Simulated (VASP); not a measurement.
# LuBi2BrO4 (P4/mmm) in VASP: single point with r2SCAN

Aim: the single point of LuBi2BrO4 with r2SCAN.

Everything below comes from runs of VASP 6.6.1. Logs are shortened: lines on timing, memory, paths and dates and some standing lists are left out, and cuts for length are marked.

### Step 1. The cell of the first run

Symmetry: P4/mmm, No. 123, tetragonal system. Conventional cell: a = 3.719 Å, b = 3.719 Å, c = 8.277 Å, α = 90.00°, β = 90.00°, γ = 90.00°. Within 3.0 Å of Lu (site symmetry 4/mmm) lie 8 O at 2.27 Å. Within 2.9 Å of Bi (site symmetry 4mm) lie 4 O at 2.17 Å. Within 2.9 Å of O (site symmetry 2mm) lie 2 Bi at 2.17 Å and 2 Lu at 2.27 Å and 5 O at 2.59 to 2.63 Å. Br (site symmetry 4/mmm) has 8 Bi at 3.15 Å and 8 O at 3.40 Å and 4 Br at 3.72 Å and 2 Lu at 4.14 Å within 4.2 Å.

### Step 2. Single point, r2SCAN

Contents of POSCAR:

```
LuBi2BrO4
1.0
    3.7188644428      0.0000000000      0.0000000000
    0.0000000000      3.7188644428      0.0000000000
    0.0000000000      0.0000000000      8.2774377646
Lu Bi O Br
1 2 4 1
Direct
    0.0000000000      0.0000000000      0.0000000000
    0.5000000000      0.5000000000      0.7095503798
    0.5000000000      0.5000000000      0.2904496202
    0.5000000000      0.0000000000      0.8436517920
    0.0000000000      0.5000000000      0.8436517920
    0.5000000000      0.0000000000      0.1563482080
    0.0000000000      0.5000000000      0.1563482080
    0.0000000000      0.0000000000      0.5000000000
```

Contents of INCAR.step1:

```
SYSTEM = LuBi2BrO4
PREC     = Accurate       ! precision mode
ENCUT    = 520            ! plane-wave cutoff, eV
ISMEAR   = -1             ! smearing method
SIGMA    = 0.1            ! smearing width, eV
LREAL    = .FALSE.        ! projectors in reciprocal space
LASPH    = .TRUE.         ! aspherical terms in the spheres
NELM     = 80             ! most SCF steps
NBANDS   = 53             ! bands
GGA      = PE             ! functional
ALGO     = Normal         ! electronic algorithm
EDIFF    = 1E-4           ! SCF threshold, eV
LWAVE    = .TRUE.         ! write WAVECAR
LCHARG   = .FALSE.        ! write CHGCAR
```

Contents of INCAR.step2:

```
SYSTEM = LuBi2BrO4
PREC     = Accurate       ! precision mode
ENCUT    = 520            ! plane-wave cutoff, eV
EDIFF    = 1E-6           ! SCF threshold, eV
ISMEAR   = -1             ! smearing method
SIGMA    = 0.1            ! smearing width, eV
LREAL    = .FALSE.        ! projectors in reciprocal space
LASPH    = .TRUE.         ! aspherical terms in the spheres
NELM     = 80             ! most SCF steps
ALGO     = Normal         ! electronic algorithm
ISIF     = 2              ! what is computed and relaxed
LWAVE    = .FALSE.        ! write WAVECAR
LCHARG   = .FALSE.        ! write CHGCAR
METAGGA  = R2SCAN         ! meta-GGA
LMIXTAU  = .TRUE.       
NBANDS   = 53             ! bands
ISTART   = 1
```

Contents of KPOINTS:

```
regular mesh
0
G
  7 7 3
  0 0 0
```

Potentials or basis: VASP PAW PBE potentials, release 64 (Lu, Bi_d, O, Br).

Run with:

```console
cat potpaw_PBE.64/Lu/POTCAR potpaw_PBE.64/Bi_d/POTCAR potpaw_PBE.64/O/POTCAR potpaw_PBE.64/Br/POTCAR > POTCAR
cp INCAR.step1 INCAR
mpirun -np 1 vasp_std > vasp.out
cp INCAR.step2 INCAR
mpirun -np 1 vasp_std > vasp.out
```

OUTCAR:

```text
SYSTEM = LuBi2BrO4
   PREC = Accurate
   ENCUT = 520
   EDIFF = 1E-6
   ISMEAR = -1
   LREAL = .FALSE.
   LASPH = .TRUE.
   NELM = 80
   ISIF = 2
   METAGGA = R2SCAN
   ISTART = 1

 ion  position               nearest neighbor table
   1  0.000  0.000  0.000-   4 2.27   5 2.27   6 2.27   7 2.27   5 2.27   7 2.27   4 2.27   6 2.27
                             2 3.56   3 3.56   2 3.56   3 3.56   2 3.56   3 3.56   2 3.56   3 3.56
   2  0.500  0.500  0.710-   4 2.17   5 2.17   4 2.17   5 2.17   8 3.15   8 3.15   8 3.15   8 3.15
                             3 3.47   1 3.56   1 3.56   1 3.56   1 3.56
   3  0.500  0.500  0.290-   6 2.17   7 2.17   6 2.17   7 2.17   8 3.15   8 3.15   8 3.15   8 3.15
                             2 3.47   1 3.56   1 3.56   1 3.56   1 3.56
   4  0.500  0.000  0.844-   2 2.17   2 2.17   1 2.27   1 2.27
   5  0.000  0.500  0.844-   2 2.17   2 2.17   1 2.27   1 2.27
   6  0.500  0.000  0.156-   3 2.17   3 2.17   1 2.27   1 2.27
   7  0.000  0.500  0.156-   3 2.17   3 2.17   1 2.27   1 2.27
   8  0.000  0.000  0.500-   2 3.15   3 3.15   2 3.15   3 3.15   2 3.15   3 3.15   2 3.15   3 3.15

  LATTYP: Found a simple tetragonal cell.
 ALAT       =     3.7188644428
 C/A-ratio  =     2.2257971195

  Lattice vectors:

 A1 = (   3.7188644428,   0.0000000000,   0.0000000000)
 A2 = (   0.0000000000,   3.7188644428,   0.0000000000)
 A3 = (   0.0000000000,   0.0000000000,   8.2774377646)

Analysis of symmetry for initial positions (statically):
=====================================================================
 Subroutine PRICEL returns:
 Original cell was already a primitive cell.

 Routine SETGRP: Setting up the symmetry group for a
 simple tetragonal supercell.

 Subroutine GETGRP returns: Found 16 space group operations
 (whereof 16 operations were pure point group operations)
 out of a pool of 16 trial point group operations.

The static configuration has the point symmetry D_4h.

Analysis of symmetry for dynamics (positions and initial velocities):
=====================================================================
 Subroutine PRICEL returns:
 Original cell was already a primitive cell.

 Routine SETGRP: Setting up the symmetry group for a
 simple tetragonal supercell.

 Subroutine GETGRP returns: Found 16 space group operations
 (whereof 16 operations were pure point group operations)
 out of a pool of 16 trial point group operations.

The dynamic configuration has the point symmetry D_4h.

 Subroutine INISYM returns: Found 16 space group operations
 (whereof 16 operations are pure point group operations),
 and found     1 'primitive' translations

----------------------------------------------------------------------------------------

                                     Primitive cell

  volume of cell :     114.4766

  direct lattice vectors                    reciprocal lattice vectors
     3.718864443  0.000000000  0.000000000     0.268899288  0.000000000  0.000000000
     0.000000000  3.718864443  0.000000000     0.000000000  0.268899288  0.000000000
     0.000000000  0.000000000  8.277437765     0.000000000  0.000000000  0.120810331

  length of vectors
     3.718864443  3.718864443  8.277437765     0.268899288  0.268899288  0.120810331

  position of ions in fractional coordinates (direct lattice)
     0.000000000  0.000000000  0.000000000
     0.500000000  0.500000000  0.709550380
     0.500000000  0.500000000  0.290449620
     0.500000000  0.000000000  0.843651792
     0.000000000  0.500000000  0.843651792
     0.500000000  0.000000000  0.156348208
     0.000000000  0.500000000  0.156348208
     0.000000000  0.000000000  0.500000000

  ion indices of the primitive-cell ions
   primitive index   ion index
                 1           1
                 2           2
                 3           3
                 4           4
                 5           5
                 6           6
                 7           7
                 8           8

----------------------------------------------------------------------------------------

 KPOINTS: regular mesh

Automatic generation of k-mesh.
 Grid dimensions read from file:
 generate k-points for:    7    7    3

 Generating k-lattice:

  Cartesian coordinates                     Fractional coordinates (reciprocal lattice)
     0.038414184  0.000000000  0.000000000     0.142857143  0.000000000  0.000000000
     0.000000000  0.038414184  0.000000000     0.000000000  0.142857143  0.000000000
     0.000000000  0.000000000  0.040270110     0.000000000  0.000000000  0.333333333

  Length of vectors
     0.038414184  0.038414184  0.040270110

  Shift w.r.t. Gamma in fractional coordinates (k-lattice)
     0.000000000  0.000000000  0.000000000

 Subroutine IBZKPT returns following result:
 ===========================================

 Found     20 irreducible k-points:

 Following reciprocal coordinates:
            Coordinates               Weight
  0.000000  0.000000  0.000000      1.000000
  0.142857  0.000000  0.000000      4.000000
  0.285714  0.000000  0.000000      4.000000
  0.428571  0.000000  0.000000      4.000000
  0.142857  0.142857  0.000000      4.000000
  0.285714  0.142857  0.000000      8.000000
[... 12 lines left out ...]
  0.428571  0.285714  0.333333     16.000000
  0.428571  0.428571  0.333333      8.000000
   k-points           NKPTS =     20   k-points in BZ     NKDIM =     20   number of bands    NBANDS=     53
   number of dos      NEDOS =    301   number of ions     NIONS =      8
   total plane-waves  NPLWV =  50176
   dimension x,y,z NGX =    28 NGY =   28 NGZ =   64
   dimension x,y,z NGXF=    56 NGYF=   56 NGZF=  128
   ions per type =               1   2   4   1
   NGX,Y,Z   is equivalent  to a cutoff of  12.52, 12.52, 12.85 a.u.
   NGXF,Y,Z  is equivalent  to a cutoff of  25.03, 25.03, 25.71 a.u.
 SYSTEM =  LuBi2BrO4
   PREC   = accura    normal or accurate (medium, high low for compatibility)
   ISTART =      1    job   : 0-new  1-cont  2-samecut
   ICHARG =      0    charge: 1-file 2-atom 10-const
   ISPIN  =      1    spin polarized calculation?
   LNONCOLLINEAR =      F non collinear calculations
   LSORBIT =      F    spin-orbit coupling
   LASPH  =      T    aspherical Exc in radial PAW
   ENCUT  =  520.0 eV  38.22 Ry    6.18 a.u.   6.91  6.91 15.39*2*pi/ulx,y,z
   NELM   =     80;   NELMIN=  2; NELMDL=  0     # of ELM steps
   EDIFF  = 0.1E-05   stopping-criterion for ELM
   LREAL  =      F    real-space projection
   EDIFFG = 0.1E-04   stopping-criterion for IOM
   NSW    =      0    number of steps for IOM
   IBRION =     -1    ionic relax: 0-MD 1-quasi-New 2-CG
   NFREE  =      0    steps in history (QN), initial steepest desc. (CG)
   ISIF   =      2    stress and relaxation
   ISYM   =      2    0-nonsym 1-usesym 2-fastsym
   POTIM  = 0.5000    time-step for ionic-motion
   TEBEG  =    0.0;   TEEND  =   0.0 temperature during run
   PSTRESS=    0.0 pullay stress
   NELECT =      86.0000    total number of electrons
   NUPDOWN=      -1.0000    fix difference up-down
   EMIN   =  10.00;   EMAX   =-10.00  energy-range for DOS
   EFERMI =   0.00;   METHOD = LEGACY
   ISMEAR =    -1;   SIGMA  =   0.10  broadening in eV -4-tet -1-fermi 0-gaus
   EFERMI_NEDOS =   21; number of points for ismear=-14 and -15
   IALGO  =     38    algorithm
   IMIX   =      4    mixing-type and parameters
     AMIX     =   0.40;   BMIX     =  1.00
     AMIX_MAG =   1.60;   BMIX_MAG =  1.00
  volume/ion in A,a.u.               =      14.31        96.57
  Fermi-wavevector in a.u.,A,eV,Ry     =   1.488226  2.812339 30.134394  2.214815
  Thomas-Fermi vector in A             =   2.601287
   LORBIT       =      0    0 simple, 1 ext, 2 COOP (PROOUT), +10 PAW based schemes
   METAGGA = R2SCAN    functional components
   LHFCALC =     F    Hartree Fock is set to
   AEXX    =    0.0000 exact exchange contribution
   IVDW    =     0    specifies the selected vdW correction
   LEPSILON=     F    determine dielectric tensor
   LRPA    =     F    only Hartree local field effects (RPA)
 non-spin polarized calculation
  energy-cutoff  :      520.00
  volume of cell :      114.48
 maximum number of plane-waves:      3100
 NGX is ok and might be reduce to    28
   NGX = 13   NGY = 13   NGZ = 31

 number of electron      86.0000001 magnetization

 Free energy of the ion-electron system (eV)
  ---------------------------------------------------
  ext. energy  EPLUGINS =         0.00000000
  ---------------------------------------------------
  free energy    TOTEN  =      -208.23120344 eV

  energy without entropy =     -208.23117501  energy(sigma->0) =     -208.23118923

 E-fermi :   7.0774     XC(G=0): -12.2995

 val. band max:        6.1069450353   @ k =   0.4286   0.0000   0.3333
 cond. band min:       7.7620557066   @ k =   0.0000   0.0000   0.0000
 fundamental gap:      1.6551106713
 Fermi energy:         7.0773646756

 k-point     1 :       0.0000    0.0000    0.0000
  band No.  band energies     occupation
      1     -48.7442      2.00000
      2     -19.2330      2.00000
      3     -18.8703      2.00000
      4     -18.8703      2.00000
      5     -16.9606      2.00000
      6     -16.9447      2.00000
[... 45 lines left out ...]
     52      13.5030      0.00000
     53      15.0091      0.00000

 k-point     2 :       0.1429    0.0000    0.0000
  band No.  band energies     occupation
      1     -48.7432      2.00000
      2     -19.2059      2.00000
      3     -18.9661      2.00000
      4     -18.8671      2.00000
      5     -16.9315      2.00000
      6     -16.9243      2.00000
[... 45 lines left out ...]
     52      13.6226      0.00000
     53      15.3801      0.00000

 k-point     3 :       0.2857    0.0000    0.0000
  band No.  band energies     occupation
      1     -48.7408      2.00000
      2     -19.1657      2.00000
      3     -19.1435      2.00000
      4     -18.8599      2.00000
      5     -16.8797      2.00000
      6     -16.8744      2.00000
[... 45 lines left out ...]
     52      14.5867      0.00000
     53      15.7560      0.00000
[... 841 lines left out ...]
 k-point    19 :       0.4286    0.2857    0.3333
  band No.  band energies     occupation
      1     -48.7356      2.00000
      2     -19.3017      2.00000
      3     -19.1491      2.00000
      4     -18.9960      2.00000
      5     -16.8247      2.00000
      6     -16.7859      2.00000
[... 45 lines left out ...]
     52      15.2350      0.00000
     53      16.2102      0.00000

 k-point    20 :       0.4286    0.4286    0.3333
  band No.  band energies     occupation
      1     -48.7337      2.00000
      2     -19.2963      2.00000
      3     -19.2949      2.00000
      4     -18.9397      2.00000
      5     -16.8329      2.00000
      6     -16.8192      2.00000
[... 45 lines left out ...]
     52      15.6017      0.00000
     53      16.1172      0.00000

------------------------ aborting loop because EDIFF is reached ----------------------------------------

  FORCE on cell =-STRESS in cart. coord.  units (eV):
  Direction    XX          YY          ZZ          XY          YZ          ZX
  --------------------------------------------------------------------------------------
  -------------------------------------------------------------------------------------
  Total       15.1171352     15.1171352     15.0204027      0.0000000     -0.0000000      0.0000000
  in kB      211.5745668    211.5745668    210.2207296      0.0000000     -0.0000000      0.0000000
  external PRESSURE =     211.1232878 kB  Pullay stress =       0.0000000 kB

 VOLUME and BASIS-vectors are now :
 -----------------------------------------------------------------------------
  energy-cutoff  :      520.00
  volume of cell :      114.48
      direct lattice vectors                 reciprocal lattice vectors
     3.718864443  0.000000000  0.000000000     0.268899288  0.000000000  0.000000000
     0.000000000  3.718864443  0.000000000     0.000000000  0.268899288  0.000000000
     0.000000000  0.000000000  8.277437765     0.000000000  0.000000000  0.120810331

 POSITION                                       TOTAL-FORCE (eV/Angst)
 -----------------------------------------------------------------------------------
      0.00000      0.00000      0.00000        -0.000000     -0.000000      0.000000
      1.85943      1.85943      5.87326         0.000000      0.000000     -0.151776
      1.85943      1.85943      2.40418        -0.000000      0.000000      0.151776
      1.85943      0.00000      6.98328        -0.000000     -0.000000     -0.018384
      0.00000      1.85943      6.98328         0.000000     -0.000000     -0.018384
      1.85943      0.00000      1.29416        -0.000000     -0.000000      0.018384
      0.00000      1.85943      1.29416        -0.000000     -0.000000      0.018384
      0.00000      0.00000      4.13872        -0.000000     -0.000000      0.000000
 -----------------------------------------------------------------------------------
    total drift:                                0.000000      0.000000      0.000000

  FREE ENERGIE OF THE ION-ELECTRON SYSTEM (eV)
  ---------------------------------------------------
  free  energy   TOTEN  =      -208.2312034445 eV

  energy  without entropy=     -208.2311750117  energy(sigma->0) =     -208.23118923
```

Run time: 7.4 min. Hardware: 1 thread of Intel Xeon Platinum 8259CL at 2.50GHz (Skylake/Cascade Lake), shared host; peak memory 0.3 GiB.

Results:

| Property | Result |
| --- | --- |
| Free energy | -208.2312 eV |
| Pressure | 21.1 GPa |
| Largest force | 0.152 eV/Å |
| Band gap on the k mesh | 1.66 eV (least direct gap 1.80 eV) |

Forces on the atoms (eV/Å):
```
Lu   0.000  0.000  0.000
Bi   0.000  0.000 -0.152
Bi   0.000  0.000  0.152
O    0.000  0.000 -0.018
O    0.000  0.000 -0.018
O    0.000  0.000  0.018
O    0.000  0.000  0.018
Br   0.000  0.000  0.000
```

Caveat: the cell stands under pressure; the PAW data sets were made with another functional, which shifts forces and pressure a little; spin-orbit coupling is left out, which moves the levels of the heavy elements; an odd mesh through Γ misses points on the zone boundary, where band edges can lie.
